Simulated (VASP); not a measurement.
Set up this calculation in VASP 6.6.1, as the native input.

| Property | Result |
| --- | --- |
| Task | relaxation of cell and atoms |
| Functional | PBEsol |
| Potentials or basis | VASP PAW PBE potentials, release 64 (Nd, O, Li_sv) |
| Cutoff | 600 eV |
| k mesh | 7 × 7 × 7 |
| Occupations | tetrahedron |
| Spin | collinear spin, random start |
| Starting moments | [-1.51, 0.0, 0.0, 0.0, 0.0] μB |
| Hubbard terms | Nd f U = 8 eV |
| Further INCAR settings | ALGO = Normal; EDIFF = 1e-06; IBRION = 2; EDIFFG = -0.01; NSW = 60; ISIF = 3 |

The structure of LiNdO3 lies in POSCAR:

```
LiNdO3
3.6148
    0.999995887214      0.000000000000      0.000000000000
    0.000000000000      0.999995887214      0.000000000000
    0.000000000000      0.000000000000      0.999995887214
Nd O Li
1 3 1
Direct
    0.0000000000      0.0000000000      0.0000000000
    0.0000000000      0.5000000000      0.5000000000
    0.5000000000      0.0000000000      0.5000000000
    0.5000000000      0.5000000000      0.0000000000
    0.5000000000      0.5000000000      0.5000000000
```

The cell comes from a database or a generator and needn't be the stable form of this composition.

The cell isn't the ideal one: volume scaled by 0.88.

These files were run (other wordings do the same):

INCAR

```
  PREC = Accurate
  ENCUT = 600
  EDIFF = 1E-6
  ISMEAR = -5
  SIGMA = 0.05
  LREAL = False
  LASPH = True
  NELM = 120
  ALGO = Normal
  ISIF = 3
  LWAVE = False
  LCHARG = False
  ISPIN = 2
  MAGMOM = -1.51 0 0 0 0
  LORBIT = 11
  LMAXMIX = 6
  LDAU = True
  LDAUTYPE = 2
  LDAUL = 3 -1 -1
  LDAUU = 8 0 0
  LDAUJ = 0 0 0
  LDAUPRINT = 1
  GGA = PS
  IBRION = 2
  NSW = 60
  EDIFFG = -0.01
```

KPOINTS

```
regular mesh
0
Gamma
  7 7 7
```

Potentials or basis: VASP PAW PBE potentials, release 64 (Nd, O, Li_sv).

Run with:

```sh
$ cat potpaw_PBE.64/Nd/POTCAR potpaw_PBE.64/O/POTCAR potpaw_PBE.64/Li_sv/POTCAR > POTCAR
$ mpirun -np 1 vasp_std > vasp.out
```

Results of the run:

```
Relaxed volume                                        : 10.18 Å³/atom
Relaxed cell                                          : a = 3.706 Å, b = 3.706 Å, c = 3.706 Å, α = 90.00°, β = 90.00°, γ = 90.00°
Space group after relaxing (to 0.05 Å)                : Pm-3m (No. 221)
Energy gained by relaxing                             : 27.1 meV/atom
Ionic steps                                           : 3
Pressure after relaxing                               : 0.0 GPa
Band gap on the k mesh                                : none (metal or under the smearing width)
Net moment                                            : 1.00 μB per cell
Site moments                                          : Nd +2.89; O -0.61; Li -0.00 μB
Valence electrons inside the program's atomic spheres : Nd 10.80; O 4.89; Li 2.19
```

Caveat: the cutoff is under 1.25 times the usual one of these potentials, so pressure, stress and relaxed cells hold a basis-set (Pulay) error; the magnetic or orbital state may not be the lowest; the PAW data sets were made with another functional, which shifts forces and pressure a little; spin-orbit coupling is left out, which moves the levels of the heavy elements; tetrahedron occupations give inexact forces and stress in metals.

It took 5.9 min on 1 thread of Intel(R) Xeon(R) Platinum 8259CL CPU @ 2.50GHz (Skylake/Cascade Lake) (shared host), peak memory 0.23 GiB.
